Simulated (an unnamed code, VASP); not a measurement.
## Cross-check of Ge (amorphous Ge) between VASP and the unnamed code

Aim: how closely do two programs agree when they are given the same cell, functional and k mesh? The cell is taken from a series of runs on this material, whose earlier steps may have relaxed, scaled, displaced or heated it; both programs get it as it stands.

Calculated with the unnamed code; plane waves, with VASP 6.6.1 beside it; PBE.

**1. The starting structure**

The cell holds 72 atoms: 72 Ge. Its edges and angles: a = 11.980 Å, b = 11.980 Å, c = 11.980 Å, α = 90.0°, β = 90.0°, γ = 90.0°. As first built, before any earlier steps moved the atoms or strained the cell (in the runner's words): 72 atoms (72 Ge) placed at random at 5.05 g/cm^3, melted at 3500 K for 10 ps at fixed volume with the Tersoff potential (Tersoff, Phys. Rev. B 39, 5566 (1989)). Quenched from 3500 K to 300 K at 20 K/ps and fixed volume, annealed at 800 K for 20 ps, held 5 ps, then minimised at fixed cell.

**2. The unnamed code: single point, PBE**

The unnamed code runs on its default PAW (the set named soft_2) files.

With cell and atoms fixed, the geometry can't cause a difference; cores, projectors, grids and the points listed under the comparison can.

File input.yaml:

```yaml
crystal:
  lattice:
    - [11.9803, 0.0, 0.0]
    - [0.0, 11.9803, 0.0]
    - [0.0, 0.0, 11.9803]
  atoms:
    - { symbol: Ge, position: [0.26257, 0.00622, 0.7649] }
    - { symbol: Ge, position: [0.36489, 0.56966, 0.39739] }
    - { symbol: Ge, position: [0.76638, 0.83045, 0.776] }
    - { symbol: Ge, position: [0.37075, 0.41025, 0.87053] }
    - { symbol: Ge, position: [0.13555, 0.05381, 0.49325] }
    - { symbol: Ge, position: [0.19762, 0.64897, 0.68963] }
    - { symbol: Ge, position: [0.04601, 0.88658, 0.27751] }
    - { symbol: Ge, position: [0.08015, 0.4392, 0.51163] }
    - { symbol: Ge, position: [0.99333, 0.54558, 0.91236] }
    - { symbol: Ge, position: [0.9774, 0.0235, 0.96048] }
    - { symbol: Ge, position: [0.56019, 0.20575, 0.27854] }
    - { symbol: Ge, position: [0.61641, 0.96783, 0.72378] }
    - { symbol: Ge, position: [0.087, 0.9084, 0.8239] }
    - { symbol: Ge, position: [0.67492, 0.06512, 0.54926] }
    - { symbol: Ge, position: [0.54706, 0.80537, 0.39078] }
    - { symbol: Ge, position: [0.22303, 0.88599, 0.40309] }
    - { symbol: Ge, position: [0.50113, 0.1346, 0.4646] }
    - { symbol: Ge, position: [0.23625, 0.72356, 0.07118] }
    - { symbol: Ge, position: [0.7246, 0.39214, 0.60943] }
    - { symbol: Ge, position: [0.42206, 0.41383, 0.06865] }
    - { symbol: Ge, position: [0.05962, 0.05509, 0.15888] }
    - { symbol: Ge, position: [0.23487, 0.30587, 0.29157] }
    - { symbol: Ge, position: [0.66097, 0.95486, 0.04254] }
    - { symbol: Ge, position: [0.68855, 0.61859, 0.00052] }
    - { symbol: Ge, position: [0.29419, 0.8847, 0.20438] }
    - { symbol: Ge, position: [0.91832, 0.29241, 0.74826] }
    - { symbol: Ge, position: [0.38806, 0.71456, 0.75047] }
    - { symbol: Ge, position: [0.70759, 0.63357, 0.79515] }
    - { symbol: Ge, position: [0.67632, 0.38513, 0.26105] }
    - { symbol: Ge, position: [0.547, 0.62009, 0.48443] }
    - { symbol: Ge, position: [0.69541, 0.05955, 0.21368] }
    - { symbol: Ge, position: [0.53255, 0.37129, 0.7276] }
    - { symbol: Ge, position: [0.53747, 0.58718, 0.691] }
    - { symbol: Ge, position: [0.14471, 0.46389, 0.19896] }
    - { symbol: Ge, position: [0.87321, 0.34102, 0.23931] }
    - { symbol: Ge, position: [0.83258, 0.87754, 0.96501] }
    - { symbol: Ge, position: [0.8856, 0.85833, 0.40347] }
    - { symbol: Ge, position: [0.95566, 0.29479, 0.42178] }
    - { symbol: Ge, position: [0.71014, 0.51005, 0.43363] }
    - { symbol: Ge, position: [0.83529, 0.19934, 0.57274] }
    - { symbol: Ge, position: [0.33713, 0.56803, 0.18052] }
    - { symbol: Ge, position: [0.62549, 0.42977, 0.06085] }
    - { symbol: Ge, position: [0.45459, 0.75253, 0.21536] }
    - { symbol: Ge, position: [0.40326, 0.26906, 0.58348] }
    - { symbol: Ge, position: [0.109, 0.32735, 0.6887] }
    - { symbol: Ge, position: [0.20996, 0.687, 0.46978] }
    - { symbol: Ge, position: [0.87474, 0.22537, 0.94395] }
    - { symbol: Ge, position: [0.70398, 0.94012, 0.38162] }
    - { symbol: Ge, position: [0.23094, 0.16689, 0.64331] }
    - { symbol: Ge, position: [0.0505, 0.71341, 0.17361] }
    - { symbol: Ge, position: [0.86352, 0.50486, 0.74174] }
    - { symbol: Ge, position: [0.65323, 0.27645, 0.90419] }
    - { symbol: Ge, position: [0.95014, 0.83993, 0.68338] }
    - { symbol: Ge, position: [0.98651, 0.62446, 0.61914] }
    - { symbol: Ge, position: [0.94674, 0.99691, 0.5489] }
    - { symbol: Ge, position: [0.18153, 0.47345, 0.80828] }
    - { symbol: Ge, position: [0.41466, 0.9375, 0.47467] }
    - { symbol: Ge, position: [0.86837, 0.15781, 0.15244] }
    - { symbol: Ge, position: [0.12913, 0.71431, 0.88689] }
    - { symbol: Ge, position: [0.8799, 0.64814, 0.43678] }
    - { symbol: Ge, position: [0.09416, 0.17074, 0.33426] }
    - { symbol: Ge, position: [0.28726, 0.39554, 0.46502] }
    - { symbol: Ge, position: [0.98789, 0.39325, 0.06105] }
    - { symbol: Ge, position: [0.57356, 0.07463, 0.89997] }
    - { symbol: Ge, position: [0.27982, 0.06853, 0.10399] }
    - { symbol: Ge, position: [0.88927, 0.68659, 0.03948] }
    - { symbol: Ge, position: [0.56489, 0.77535, 0.04972] }
    - { symbol: Ge, position: [0.4217, 0.90186, 0.67493] }
    - { symbol: Ge, position: [0.38449, 0.23647, 0.1739] }
    - { symbol: Ge, position: [0.39114, 0.79692, 0.94301] }
    - { symbol: Ge, position: [0.06199, 0.5881, 0.34917] }
    - { symbol: Ge, position: [0.37648, 0.00677, 0.93319] }
kpoints:
  mp_grid: { grid: [1, 1, 1] }
hamiltonian:
  xc: pbe
scf:
  occupations: { method: fermi_dirac, width: 0.025 }
output:
  forces: true
```

Command:

```sh
dft run input.yaml --threads 4 --pin off --max-ram 15872MiB --backend cpu --events-out ev --progress --plain --runs-dir out
```

Numbers of over 12 decimals in the logs are rounded to 6 here.

What it wrote:

```text
Engine: dft, aarch64-unknown-linux-gnu
Pseudopotentials: kind: paw
Pseudopotential: Ge, paw, valence charge 14, recommended cutoff 420 eV (normal), Ge.paw
Functional definition: PBE
  parameter kappa = 0.804
  parameter beta = 0.066725
  exchange = pbe_x(kappa = kappa, mu = beta*pi^2/3)
  correlation = pbe_c(beta = beta)
Crystal: 72 atoms, lattice volume = 1719.504 Å³
Basis set: ecut = 420 eV, 33401 PW (Γ), exchange–correlation on 162×162×162 points (8 copies of the dense FFT grid, shifted against one another)
Bands: 576, of which v1, the nominal top of the filled ones, is band 504 counted from 1 (503 counted from 0)
Symmetry: 1 space group operations
Space group: P1 (ITA 1), of the structure as read, at distance tolerance 1.2e-4 Å
k-points: 1
Non-local potential: Ge, projectors of the file, l = 0: 2, l = 1: 2, l = 2: 3, l = 3: 1
PAW form: soft (Blöchl's): semilocal exchange-correlation on the pseudo side does not see the compensation charge
PAW one-centre angular grid: Ge, 590 points (default); XC on 64 Gauss nodes
Initial density: superposition of atomic densities (neutral atoms: chi_scale 0, normalization atom), corrected by the library's trained network
Initial wavefunctions: pseudopotential atomic-orbital guess
Functional: x = pbe(κ = 0.804, μ = 0.219515), c = pbe(β = 0.066725)
SCF iter   1: F=—  HF=-309220.987355 eV  |F-HF|=—  |Δ(HF+E_count)|=         —  Δρ=3.71e-3  dr2=6.98e-1  ethr=1.77e-3  ⟨swp⟩=6.0  Hψ=2037  notcnv=0
preconditioner: auto → LDOS  [insulator: Δε(μ)=0.106 eV  Ē_g=21.380 eV  σ=0.025 eV  W_gap=0.79  n_scr=460 (ndim 8)  ℏωp=28.4 eV  f_vac=0.101  D(μ)=16.39/eV (n_scr^D=80)  ε∞_Penn≈2.8  β→1.0]
SCF iter   2: F=—  HF=-309220.891032 eV  |F-HF|=—  |Δ(HF+E_count)|=   9.63e-2  Δρ=1.97e-3  dr2=1.74e-1  ethr=6.92e-5  ⟨swp⟩=4.0  Hψ=1203  notcnv=0  defer=57
SCF iter   3: F=—  HF=-309220.849527 eV  |F-HF|=—  |Δ(HF+E_count)|=   4.15e-2  Δρ=6.28e-4  dr2=2.23e-2  ethr=1.72e-5  ⟨swp⟩=3.0  Hψ=1039  notcnv=0  defer=57
SCF iter   4: F=—  HF=-309220.844981 eV  |F-HF|=—  |Δ(HF+E_count)|=   4.55e-3  Δρ=1.80e-4  dr2=1.53e-3  ethr=2.21e-6  ⟨swp⟩=3.0  Hψ=1303  notcnv=0  defer=57
SCF iter   5: F=—  HF=-309220.844889 eV  |F-HF|=—  |Δ(HF+E_count)|=   9.21e-5  Δρ=6.73e-5  dr2=2.10e-4  ethr=1.52e-7  ⟨swp⟩=2.0  Hψ=1024  notcnv=0  defer=57
SCF iter   6: F=—  HF=-309220.844864 eV  |F-HF|=—  |Δ(HF+E_count)|=   2.52e-5  Δρ=2.24e-5  dr2=1.99e-5  ethr=2.08e-8  ⟨swp⟩=3.0  Hψ=1208  notcnv=0  defer=57
SCF iter   7: F=—  HF=-309220.846276 eV  |F-HF|=—  |Δ(HF+E_count)|=   1.41e-3  Δρ=9.44e-6  dr2=3.53e-6  ethr=1.97e-9  ⟨swp⟩=2.0  Hψ=1081  notcnv=0  defer=57
SCF iter   8: F=—  HF=-309220.846275 eV  |F-HF|=—  |Δ(HF+E_count)|=   1.29e-7  Δρ=4.02e-6  dr2=7.09e-7  ethr=3.50e-10  ⟨swp⟩=2.0  Hψ=999  notcnv=0  defer=57
SCF iter   9: F=—  HF=-309220.846275 eV  |F-HF|=—  |Δ(HF+E_count)|=   6.16e-8  Δρ=1.74e-6  dr2=1.35e-7  ethr=7.04e-11  ⟨swp⟩=2.0  Hψ=995  notcnv=0  defer=57
SCF iter  10: F=-309220.846275 eV  HF=-309220.846275 eV  |F-HF|=1.02e-8  |Δ(HF+E_count)|=   1.15e-8  Δρ=6.37e-7  dr2=1.58e-8  ethr=9.92e-12  ⟨swp⟩=3.0  Hψ=1566  notcnv=0
SCF 1 converged in 10 iterations: F = -309220.846275 eV  dr2 = 1.58e-8
  greatest PAW one-centre occupation: 0.998 electrons in one spin orbital (limit 2), on the Ge atom at site 5 (counted from 0), in its partial waves of l = 2
SCF converged after 10 iterations
Free energy (F): -309220.846275 eV
Harris-Foulkes:  -309220.846275 eV  (|F-HF|=1.02e-8)
Internal energy: -309220.796820 eV  (E = F + TS)
E sigma→0 (E₀):  -309220.821548 eV
Entropy (-TS):   -0.049455 eV (-0.687 meV/atom)
Fermi energy:    7.621929 eV
--- Per-component energies (eV) ---
  E_band       = -11380.027276
  E_kinetic    = 7984.746346
  E_local      = -186477.881049  (includes V_loc(G=0)·N_el)
  E_nonlocal   = 30058.920712
  E_hartree    = 82034.989031
  E_xc         = -5427.712800
  E_vxc        = -4630.742127  (∫ρ·V_xc dr)
  E_paw        = -145351.192228  (= ΣΔE_a)
  E_vpaw       = -22385.074616  (= ΣTr[D̂ρ^β])
  E_aug_tail   = 0.022130  (compensation charges beyond the density's cutoff)
  E_ewald      = -92042.688963
  E_smearing   = -0.049455  (= −TS)
  E_closure    = -0.000000  (closes the sum)
  Σ components = -309220.846275   (vs F -309220.846275, Δ=0.00e0)
--- Forces (eV/Å), atoms counted from 1 ---
  atom   1  Ge     0.15320615    -0.17426952     0.23214221
  atom   2  Ge     0.31900106     0.41121676    -0.09432104
  atom   3  Ge    -0.15571321     0.12615159    -0.03938845
  atom   4  Ge    -0.06344989    -0.14385507    -0.07680139
  atom   5  Ge     0.36329845    -0.23435209     0.08285497
  atom   6  Ge     0.14683186    -0.08179189    -0.44620424
  atom   7  Ge    -0.24029161     0.48063961    -0.64498620
  atom   8  Ge     0.18218832    -0.05300861     0.47379561
  atom   9  Ge    -0.20990798     0.10712138     0.07597674
  atom  10  Ge     0.27614987     0.39979324    -0.23195706
  atom  11  Ge     0.24794981     0.13824561     0.08117189
  atom  12  Ge    -0.06045329    -0.07593718     0.09309555
  atom  13  Ge     0.15325187     0.37612924     0.13198314
  atom  14  Ge    -0.15093942    -0.04363560    -0.14258765
  atom  15  Ge     0.05458378     0.01738921     0.31694253
  atom  16  Ge     0.01158528    -0.09217204     0.24744791
  atom  17  Ge    -0.18854048    -0.00350429    -0.05975056
  atom  18  Ge     0.26812848     0.10751364     0.05681288
  atom  19  Ge     0.14784776    -0.26512180    -0.18490369
  atom  20  Ge    -0.04738206     0.26677496    -0.17959055
  atom  21  Ge    -0.12992980    -0.14418092    -0.17808709
  atom  22  Ge     0.38685407     0.04437064     0.09645927
  atom  23  Ge     0.10924596     0.09286061     0.35627616
  atom  24  Ge     0.34404058    -0.23111393     0.37541546
[...]
atom  65  Ge    -0.16821376    -0.05648846     0.03411100
  atom  66  Ge    -0.54381871     0.17054584    -0.25229019
  atom  67  Ge    -0.26070750    -0.22077223    -0.27994480
  atom  68  Ge    -0.05709380    -0.03767930    -0.16447088
  atom  69  Ge     0.17836938    -0.07626575    -0.24045698
  atom  70  Ge     0.05234872    -0.01822494    -0.06444560
  atom  71  Ge    -0.06229957     0.30353199     0.02838649
  atom  72  Ge    -0.14066740     0.21434660    -0.05469051
  max |Σ_I F_I| component: 1.28e-5 eV/Å
```

Wall time 38 s (4 threads of Arm Neoverse V1, shared host); peak memory 2.6 GiB.

The column dr2 measures how far the density is from self-consistency, as an energy; F and HF (Harris–Foulkes) agree once it is small.

**3. VASP: single point, PBE**

The same cell, functional, mesh and smearing now go to VASP, with its own data sets.

Lines of VASP's logs that name or quote its potential files are left out.

File INCAR:

```
SYSTEM = Ge
PREC = Accurate
ENCUT = 410
EDIFF = 1E-06
NELM = 120
ISMEAR = -1
SIGMA = 0.025
LREAL = Auto
ALGO = Normal
GGA = PE
NBANDS = 584
LORBIT = 11
LWAVE = .FALSE.
LCHARG = .FALSE.
ISIF = 2
LASPH = .TRUE.
GGA_COMPAT = .FALSE.
NCORE = 2
```

File POSCAR:

```
Ge
1.0
   11.9803000000      0.0000000000      0.0000000000
    0.0000000000     11.9803000000      0.0000000000
    0.0000000000      0.0000000000     11.9803000000
Ge
72
Direct
    0.2625700000      0.0062200000      0.7649000000
    0.3648900000      0.5696600000      0.3973900000
    0.7663800000      0.8304500000      0.7760000000
    0.3707500000      0.4102500000      0.8705300000
    0.1355500000      0.0538100000      0.4932500000
    0.1976200000      0.6489700000      0.6896300000
    0.0460100000      0.8865800000      0.2775100000
    0.0801500000      0.4392000000      0.5116300000
    0.9933300000      0.5455800000      0.9123600000
    0.9774000000      0.0235000000      0.9604800000
    0.5601900000      0.2057500000      0.2785400000
    0.6164100000      0.9678300000      0.7237800000
    0.0870000000      0.9084000000      0.8239000000
    0.6749200000      0.0651200000      0.5492600000
    0.5470600000      0.8053700000      0.3907800000
    0.2230300000      0.8859900000      0.4030900000
    0.5011300000      0.1346000000      0.4646000000
    0.2362500000      0.7235600000      0.0711800000
    0.7246000000      0.3921400000      0.6094300000
    0.4220600000      0.4138300000      0.0686500000
    0.0596200000      0.0550900000      0.1588800000
    0.2348700000      0.3058700000      0.2915700000
    0.6609700000      0.9548600000      0.0425400000
    0.6885500000      0.6185900000      0.0005200000
    0.2941900000      0.8847000000      0.2043800000
    0.9183200000      0.2924100000      0.7482600000
    0.3880600000      0.7145600000      0.7504700000
    0.7075900000      0.6335700000      0.7951500000
    0.6763200000      0.3851300000      0.2610500000
    0.5470000000      0.6200900000      0.4844300000
    0.6954100000      0.0595500000      0.2136800000
    0.5325500000      0.3712900000      0.7276000000
    0.5374700000      0.5871800000      0.6910000000
    0.1447100000      0.4638900000      0.1989600000
    0.8732100000      0.3410200000      0.2393100000
    0.8325800000      0.8775400000      0.9650100000
    0.8856000000      0.8583300000      0.4034700000
    0.9556600000      0.2947900000      0.4217800000
    0.7101400000      0.5100500000      0.4336300000
    0.8352900000      0.1993400000      0.5727400000
    0.3371300000      0.5680300000      0.1805200000
    0.6254900000      0.4297700000      0.0608500000
    0.4545900000      0.7525300000      0.2153600000
    0.4032600000      0.2690600000      0.5834800000
    0.1090000000      0.3273500000      0.6887000000
    0.2099600000      0.6870000000      0.4697800000
    0.8747400000      0.2253700000      0.9439500000
    0.7039800000      0.9401200000      0.3816200000
    0.2309400000      0.1668900000      0.6433100000
    0.0505000000      0.7134100000      0.1736100000
    0.8635200000      0.5048600000      0.7417400000
    0.6532300000      0.2764500000      0.9041900000
    0.9501400000      0.8399300000      0.6833800000
    0.9865100000      0.6244600000      0.6191400000
    0.9467400000      0.9969100000      0.5489000000
    0.1815300000      0.4734500000      0.8082800000
    0.4146600000      0.9375000000      0.4746700000
    0.8683700000      0.1578100000      0.1524400000
    0.1291300000      0.7143100000      0.8868900000
    0.8799000000      0.6481400000      0.4367800000
    0.0941600000      0.1707400000      0.3342600000
    0.2872600000      0.3955400000      0.4650200000
    0.9878900000      0.3932500000      0.0610500000
    0.5735600000      0.0746300000      0.8999700000
    0.2798200000      0.0685300000      0.1039900000
    0.8892700000      0.6865900000      0.0394800000
    0.5648900000      0.7753500000      0.0497200000
    0.4217000000      0.9018600000      0.6749300000
    0.3844900000      0.2364700000      0.1739000000
    0.3911400000      0.7969200000      0.9430100000
    0.0619900000      0.5881000000      0.3491700000
    0.3764800000      0.0067700000      0.9331900000
```

File KPOINTS:

```
Automatic mesh
0
Gamma
1 1 1
0 0 0
```

Potentials, in the order of the species: Ge_d (PBE family, release 64).

Command:

```sh
mpirun -np 8 vasp_gam
```

What it wrote:

```text
[banner, memory and clock lines left out]
running    8 mpi-ranks, on    1 nodes
[...]
LDA part: xc-table for (Slater+PW92), standard interpolation
 POSCAR, INCAR and KPOINTS ok, starting setup
[...]
entering main loop
       N       E                     dE             d eps       ncg     rms          rms(c)
DAV:   1     0.191244189169E+05    0.19124E+05   -0.36443E+05  1200   0.483E+03
DAV:   2     0.445161392344E+04   -0.14673E+05   -0.14166E+05  1168   0.109E+03
DAV:   3     0.559537468358E+03   -0.38921E+04   -0.37155E+04  1176   0.302E+02
DAV:   4    -0.227146430800E+03   -0.78668E+03   -0.72535E+03  1312   0.129E+02
[...]
DAV:  17    -0.307312542377E+03   -0.28288E-04   -0.22190E-04  1368   0.424E-02    0.532E-03
DAV:  18    -0.307312545031E+03   -0.26543E-05   -0.31293E-05  1192   0.385E-02    0.357E-03
DAV:  19    -0.307312545180E+03   -0.14901E-06   -0.35069E-06  1096   0.259E-02
   1 F= -.30731255E+03 E0= -.30728763E+03  d E =-.498248E-01
```

OUTCAR, selected parts (step 3):

```text
 POSITION                                       TOTAL-FORCE (eV/Angst)
 -----------------------------------------------------------------------------------
      3.14567      0.07452      9.16373         0.155100     -0.172000      0.233557
      4.37149      6.82470      4.76085         0.316428      0.406726     -0.089784
      9.18146      9.94904      9.29671        -0.154718      0.127799     -0.040172
      4.44170      4.91492     10.42921        -0.066795     -0.141999     -0.077400
      1.62393      0.64466      5.90928         0.364022     -0.232386      0.082700
      2.36755      7.77486      8.26197         0.152923     -0.079894     -0.447450
      0.55121     10.62149      3.32465        -0.247024      0.482321     -0.649798
      0.96022      5.26175      6.12948         0.182534     -0.057673      0.476533
     11.90039      6.53621     10.93035        -0.210979      0.106041      0.077136
     11.70955      0.28154     11.50684         0.276198      0.398373     -0.233507
      6.71124      2.46495      3.33699         0.247420      0.138658      0.081792
      7.38478     11.59489      8.67110        -0.058776     -0.073863      0.094894
      1.04229     10.88290      9.87057         0.153295      0.377346      0.134583
      8.08574      0.78016      6.58030        -0.153214     -0.042013     -0.141486
[...]
-----------------------------------------------------------------------------------
    total drift:                                0.006756      0.012560      0.003283

  FREE ENERGIE OF THE ION-ELECTRON SYSTEM (eV)
  ---------------------------------------------------
  free  energy   TOTEN  =      -307.3125451804 eV

  energy  without entropy=     -307.2627203565  energy(sigma->0) =     -307.28763277
```

The run ends at a pressure of 1.51 GPa, with forces up to 0.85 eV/Å.

**4. Differences**

Known differences besides the potentials themselves: the cutoff is 420 eV in the unnamed code and 410 eV in VASP (PREC = Accurate, projectors in real space). Total energies have different zeros and are not compared.

Compared:

```csv
quantity,unnamed code,VASP,difference
gap on the k mesh (eV),0.086,0.085,+0.001
```

Forces on 9 of the 72 atoms, those with the largest forces and the largest differences (eV/Å; atoms numbered as in POSCAR):

```csv
atom,"unnamed code x, y, z","VASP x, y, z"
Ge7,"-0.240, 0.481, -0.645","-0.247, 0.482, -0.650"
Ge24,"0.344, -0.231, 0.375","0.343, -0.231, 0.375"
Ge35,"0.115, 0.646, -0.057","0.113, 0.643, -0.058"
Ge43,"0.047, -0.072, 0.496","0.055, -0.070, 0.495"
Ge45,"-0.205, -0.560, -0.099","-0.206, -0.564, -0.098"
Ge48,"0.111, -0.020, 0.014","0.117, -0.025, 0.012"
Ge56,"0.307, 0.065, 0.516","0.308, 0.064, 0.514"
Ge64,"-0.173, 0.550, -0.065","-0.174, 0.549, -0.064"
Ge66,"-0.544, 0.171, -0.252","-0.548, 0.173, -0.253"
```

The forces differ by 2.5 meV/Å r.m.s., which is 1.2 % of the r.m.s. force of 0.210 eV/Å (both taken over all components). A gap on the mesh is an upper bound, since the band edges may lie between its points.

**5. Results**

| Quantity | Value |
| --- | --- |
| r.m.s. force difference (single point, PBE) | 1.2 % of the r.m.s. force |

In words: The r.m.s. force difference is 1.2 % of the r.m.s. force (single point, PBE), within the 3 % picked in this series as the mark of a large difference. How closely two codes agree says nothing of how well the functional describes the real material.

[Lines on the potential files, build, host, timing and source positions are cut from VASP's logs without a mark.]

[Logs are printed without paths, hosts, clocks, repeated set-up lines and the standing remarks that a program may print on its own settings, such as how far it seeks lower states.]

[Hosts, paths, dates, database ids (printed as entryN), source tags and the programs' standing remarks are cut or masked in the printed files.]

[VASP runs that did not converge can be left out without a line of their own.]
